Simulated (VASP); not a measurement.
# Ru9CO in VASP: notebook, part 2 of 2

VASP 6.6.1. The steps go on from the part before.

## 3. Single point, PBE+D3(BJ)

Contents of INCAR:

```
PREC     = Accurate       # precision mode
ENCUT    = 520            # plane-wave cutoff, eV
EDIFF    = 1E-6           # SCF threshold, eV
ISMEAR   = 0              # smearing method
SIGMA    = 0.1            # smearing width, eV
LREAL    = F              # projectors in reciprocal space
LASPH    = T              # aspherical terms in the spheres
NELM     = 60             # most SCF steps
ALGO     = Normal         # electronic algorithm
ISIF     = 2              # what is computed and relaxed
LWAVE    = F              # write WAVECAR
LCHARG   = T              # write CHGCAR
LDIPOL   = T            
IDIPOL   = 3            
DIPOL    = 0.5 0.5 0.464
GGA      = PE             # functional
IVDW     = 12             # dispersion correction
LELF     = T              # ELF
LVHAR    = T            
LVACPOTAV= T            
NBANDS   = 79             # bands
```

Contents of KPOINTS:

```
regular mesh
0
Gamma
  6 6 1
```

Contents of POSCAR:

```
Ru9CO
1.0
    4.6723712124      0.0000000000      0.0000000000
   -2.3361856062      4.0463921659      0.0000000000
    0.0000000000      0.0000000000     24.4158179923
Ru C O
9 1 1
Direct
    0.3333333333      0.3333333333      0.3481349673
    0.6666666667      0.0000000000      0.3481349673
    0.0000000000      0.6666666667      0.3481349673
    0.6666666667      0.6656523982      0.4322711253
   -0.0010142685      0.3333333333      0.4322711253
    0.3343476018      0.0010142685      0.4322711253
    0.3355222818      0.3333333333      0.5188114192
    0.6666666667      0.0021889485      0.5188114192
   -0.0021889485      0.6644777182      0.5188114192
    0.6666666667      0.3333333333      0.5794853612
    0.6666666667      0.3333333333      0.6279749374
```

Potentials or basis: VASP PAW PBE potentials, release 64 (Ru_pv, C, O).

Launch:

```console
$ cat potpaw_PBE.64/Ru_pv/POTCAR potpaw_PBE.64/C/POTCAR potpaw_PBE.64/O/POTCAR > POTCAR
$ mpirun -np 1 vasp_std > vasp.out
```

OUTCAR:

```text
PREC = Accurate
   ENCUT = 520
   EDIFF = 1E-6
   ISMEAR = 0
   LREAL = F
   LASPH = T
   NELM = 60
   ISIF = 2
   GGA = PE
   IVDW = 12
 IVDW          = 12

 ion  position               nearest neighbor table
   1  0.333  0.333  0.348-   6 2.58   4 2.58   5 2.58   2 2.70   3 2.70   3 2.70   3 2.70   2 2.70
                             2 2.70
   2  0.667  0.000  0.348-   5 2.58   6 2.58   4 2.58   3 2.70   1 2.70   1 2.70   3 2.70   1 2.70
                             3 2.70
   3  0.000  0.667  0.348-   4 2.58   5 2.58   6 2.58   2 2.70   1 2.70   2 2.70   1 2.70   1 2.70
[... 802 lines left out ...]
 VOLUME and BASIS-vectors are now :
 -----------------------------------------------------------------------------
  energy-cutoff  :      520.00
  volume of cell :      461.61
      direct lattice vectors                 reciprocal lattice vectors
     4.672371212  0.000000000  0.000000000     0.214024091  0.123566866  0.000000000
    -2.336185606  4.046392166  0.000000000     0.000000000  0.247133733  0.000000000
     0.000000000  0.000000000 24.415817992     0.000000000  0.000000000  0.040957055

 POSITION                                       TOTAL-FORCE (eV/Angst)
 -----------------------------------------------------------------------------------
      0.77873      1.34880      8.50000        -0.107918      0.000000     -0.016572
      3.11491      0.00000      8.50000         0.053959     -0.093460     -0.016572
     -1.55746      2.69759      8.50000         0.053959      0.093460     -0.016572
      1.55983      2.69349     10.55425         0.000104     -0.000181      0.011722
      3.88890      1.34880     10.55425        -0.000209      0.000000      0.011722
      1.55983      0.00410     10.55425         0.000104      0.000181      0.011722
      0.78896      1.34880     12.66721        -0.006136      0.000000      0.005382
      3.10980      0.00886     12.66721         0.003068     -0.005314      0.005382
      3.10980      2.68874     12.66721         0.003068      0.005314      0.005382
      2.33619      1.34880     14.14861         0.000000      0.000000     -0.658690
      2.33619      1.34880     15.33252         0.000000      0.000000      0.657092
 -----------------------------------------------------------------------------------
    total drift:                                0.000001     -0.000001     -0.001082

  FREE ENERGIE OF THE ION-ELECTRON SYSTEM (eV)
  ---------------------------------------------------
  free  energy   TOTEN  =       -97.4671802916 eV

  energy  without entropy=      -97.4040979620  energy(sigma->0) =      -97.43563913

 vacuum level on the upper side and lower side of the slab         5.931         4.746
```

OSZICAR:

```text
N       E                     dE             d eps       ncg     rms          rms(c)
DAV:   1     0.129514353289E+04    0.12951E+04   -0.82925E+04  1466   0.155E+03
DAV:   2    -0.317071340398E+02   -0.13269E+04   -0.12901E+04  1210   0.442E+02
DAV:   3    -0.978232109952E+02   -0.66116E+02   -0.63851E+02  1504   0.838E+01
[... 23 lines left out ...]
DAV:  27    -0.934389615153E+02   -0.17985E-05   -0.35823E-07   646   0.176E-03    0.301E-03
DAV:  28    -0.934389659447E+02   -0.44294E-05   -0.29570E-07   648   0.143E-03    0.150E-03
DAV:  29    -0.934389678750E+02   -0.19303E-05   -0.14146E-07   625   0.112E-03    0.703E-04
DAV:  30    -0.934389690294E+02   -0.11545E-05   -0.96773E-08   632   0.693E-04    0.325E-04
DAV:  31    -0.934389691504E+02   -0.12095E-06   -0.23402E-08   574   0.403E-04
   1 F= -.97467180E+02 E0= -.97435639E+02  d E =-.630823E-01
```

Wall time 8.5 min (1 thread of Intel Xeon 6975P-C (Granite Rapids), shared host); peak memory 0.64 GiB.

Results:

| Property | Result |
| --- | --- |
| Free energy | -97.4672 eV |
| Largest force | 0.659 eV/Å |
| Band gap on the k mesh | zero (bands 68 and 69 overlap by 0.27 eV) |
| Dispersion energy per atom | -0.366 eV |

Forces on the atoms (eV/Å):
```
Ru  -0.108  0.000 -0.017
Ru   0.054 -0.093 -0.017
Ru   0.054  0.093 -0.017
Ru   0.000  0.000  0.012
Ru   0.000  0.000  0.012
Ru   0.000  0.000  0.012
Ru  -0.006  0.000  0.005
Ru   0.003 -0.005  0.005
Ru   0.003  0.005  0.005
C    0.000  0.000 -0.659
O    0.000  0.000  0.657
```

Levels at points of the mesh, in eV from the Fermi level:
| k point | band 65 | band 66 | band 67 | band 68 | band 69 | band 70 | band 71 | band 72 |
| --- | --- | --- | --- | --- | --- | --- | --- | --- |
| (0.00, 0.00, 0.00) | -1.09 | -0.78 | -0.78 | 0.11 | 0.11 | 0.28 | 0.41 | 0.52 |
| (0.50, 0.00, 0.00) | -0.55 | -0.11 | -0.07 | 0.09 | 0.28 | 0.37 | 0.44 | 0.51 |

## 4. Single point, PBE+D3(BJ)

Contents of INCAR:

```
SYSTEM = Ru9CO
ALGO     = Normal         ! electronic algorithm
DIPOL    = 0.5 0.5 0.464
EDIFF    = 1E-6           ! SCF threshold, eV
ENCUT    = 520            ! plane-wave cutoff, eV
GGA      = PE             ! functional
IDIPOL   = 3            
ISIF     = 2              ! what is computed and relaxed
ISMEAR   = 0              ! smearing method
IVDW     = 12             ! dispersion correction
LASPH    = .True.         ! aspherical terms in the spheres
LCHARG   = .False.        ! write CHGCAR
LDIPOL   = .True.       
LREAL    = .False.        ! projectors in reciprocal space
LWAVE    = .False.        ! write WAVECAR
NBANDS   = 79             ! bands
NELM     = 100            ! most SCF steps
PREC     = Accurate       ! precision mode
SIGMA    = 0.1            ! smearing width, eV
```

Contents of KPOINTS:

```
k-points
0
Gamma
  6 6 1
  0 0 0
```

Contents of POSCAR:

```
Ru9CO
1.0
    4.6723712124      0.0000000000      0.0000000000
   -2.3361856062      4.0463921659      0.0000000000
    0.0000000000      0.0000000000     24.4158179923
Ru C O
9 1 1
Direct
    0.3333333333      0.3333333333      0.3481349673
    0.6666666667      0.0000000000      0.3481349673
    0.0000000000      0.6666666667      0.3481349673
    0.6666666667      0.6666666667      0.4332005154
    0.0000000000      0.3333333333      0.4319709886
    0.3333333333      0.0000000000      0.4319709886
    0.3338351360      0.3338351360      0.5189539875
    0.6666666667     -0.0005018026      0.5189539875
   -0.0005018026      0.6666666667      0.5189539875
    0.6666666667      0.6666666667      0.5789676027
    0.6666666667      0.6666666667      0.6275306559
```

Potentials or basis: VASP PAW PBE potentials, release 64 (Ru_pv, C, O).

Launch:

```console
$ cat potpaw_PBE.64/Ru_pv/POTCAR potpaw_PBE.64/C/POTCAR potpaw_PBE.64/O/POTCAR > POTCAR
$ mpirun -np 1 vasp_std > vasp.out
```

OUTCAR:

```text
SYSTEM = Ru9CO
   EDIFF = 1E-6
   ENCUT = 520
   GGA = PE
   ISIF = 2
   ISMEAR = 0
   IVDW = 12
   LASPH = .True.
   LREAL = .False.
   NELM = 100
   PREC = Accurate
 IVDW          = 12

 ion  position               nearest neighbor table
   1  0.333  0.333  0.348-   5 2.57   6 2.57   4 2.60   2 2.70   3 2.70   3 2.70   3 2.70   2 2.70
                             2 2.70
   2  0.667  0.000  0.348-   5 2.57   6 2.57   4 2.60   3 2.70   1 2.70   1 2.70   3 2.70   1 2.70
                             3 2.70
   3  0.000  0.667  0.348-   6 2.57   5 2.57   4 2.60   2 2.70   1 2.70   2 2.70   1 2.70   1 2.70
                             2 2.70
   4  0.667  0.667  0.433-   3 2.60   2 2.60   1 2.60   9 2.61   8 2.61   7 2.61   6 2.70   5 2.70
                             6 2.70   5 2.70   5 2.70   6 2.70
   5  0.000  0.333  0.432-   1 2.57   2 2.57   3 2.57   8 2.63   7 2.63   9 2.63   6 2.70   6 2.70
                             6 2.70   4 2.70   4 2.70   4 2.70
   6  0.333  0.000  0.432-   1 2.57   3 2.57   2 2.57   9 2.63   7 2.63   8 2.63   5 2.70   5 2.70
                             5 2.70   4 2.70   4 2.70   4 2.70
   7  0.334  0.334  0.519-  10 2.14   4 2.61   5 2.63   6 2.63   9 2.69   8 2.69   9 2.70   8 2.70
                             8 2.70   9 2.70
[... 782 lines left out ...]

 Edisp (eV)   -4.02831

 E8    (eV) :    -1.8883

  FORCE on cell =-STRESS in cart. coord.  units (eV):
  Direction    XX          YY          ZZ          XY          YZ          ZX
  --------------------------------------------------------------------------------------
  -------------------------------------------------------------------------------------
  Total      -5.25336    -5.25336     0.98371     0.00000    -0.00000    -0.00000
  in kB     -18.23356   -18.23356     3.41431     0.00000    -0.00000    -0.00000
  external pressure =      -11.02 kB  Pullay stress =        0.00 kB

 VOLUME and BASIS-vectors are now :
 -----------------------------------------------------------------------------
  energy-cutoff  :      520.00
  volume of cell :      461.61
      direct lattice vectors                 reciprocal lattice vectors
     4.672371212  0.000000000  0.000000000     0.214024091  0.123566866  0.000000000
    -2.336185606  4.046392166  0.000000000     0.000000000  0.247133733  0.000000000
     0.000000000  0.000000000 24.415817992     0.000000000  0.000000000  0.040957055

 POSITION                                       TOTAL-FORCE (eV/Angst)
 -----------------------------------------------------------------------------------
      0.77873      1.34880      8.50000        -0.025886     -0.044836     -0.033509
      3.11491      0.00000      8.50000        -0.025886      0.044836     -0.033509
     -1.55746      2.69759      8.50000         0.051773      0.000000     -0.033509
      1.55746      2.69759     10.57694        -0.000000      0.000000      0.012343
     -0.77873      1.34880     10.54693        -0.000000      0.000000      0.000120
      1.55746      0.00000     10.54693        -0.000000      0.000000      0.000120
      0.77990      1.35083     12.67069         0.009581      0.016595      0.029383
      0.77990      4.04436     12.67069         0.009581     -0.016595      0.029383
      3.11257      2.69759     12.67069        -0.019162      0.000000      0.029383
      1.55746      2.69759     14.13597        -0.000000      0.000000     -0.620677
      1.55746      2.69759     15.32167        -0.000000      0.000000      0.620471
 -----------------------------------------------------------------------------------
    total drift:                                0.000000      0.000001     -0.000021

  FREE ENERGIE OF THE ION-ELECTRON SYSTEM (eV)
  ---------------------------------------------------
  free  energy   TOTEN  =       -97.4767334783 eV

  energy  without entropy=      -97.4212174828  energy(sigma->0) =      -97.44897548

 vacuum level on the upper side and lower side of the slab         5.848         4.582
```

Wall time 7.5 min (1 thread of Intel Xeon 6975P-C (Granite Rapids), shared host); peak memory 0.64 GiB.

What came out:

```yaml
Free_energy: -97.4767 eV
Largest_force: 0.621 eV/Å
Band_gap_on_the_k_mesh: zero (bands 68 and 69 overlap by 0.31 eV)
Dispersion_energy_per_atom: -0.366 eV
```

Forces in eV/Å, atoms in the order of the input:
```
Ru  -0.026 -0.045 -0.034
Ru  -0.026  0.045 -0.034
Ru   0.052  0.000 -0.034
Ru   0.000  0.000  0.012
Ru   0.000  0.000  0.000
Ru   0.000  0.000  0.000
Ru   0.010  0.017  0.029
Ru   0.010 -0.017  0.029
Ru  -0.019  0.000  0.029
C    0.000  0.000 -0.621
O    0.000  0.000  0.620
```

## 5. Summary

```tsv
cell	gap on the mesh (eV)	largest force (eV/Å)
as given, atomic positions A	none	0.84
as given, atomic positions B	none	0.66
as given, atomic positions C	none	0.62
```

Alike in all rows: task single point; level PBE+D3(BJ); potentials or basis VASP PAW PBE potentials, release 64 (Ru_pv, C, O); no spin polarisation; k mesh 6 × 6 × 1; cutoff (eV) 520; smearing gaussian 0.1 eV.

Absolute energies hang on the potentials; compare differences alone.
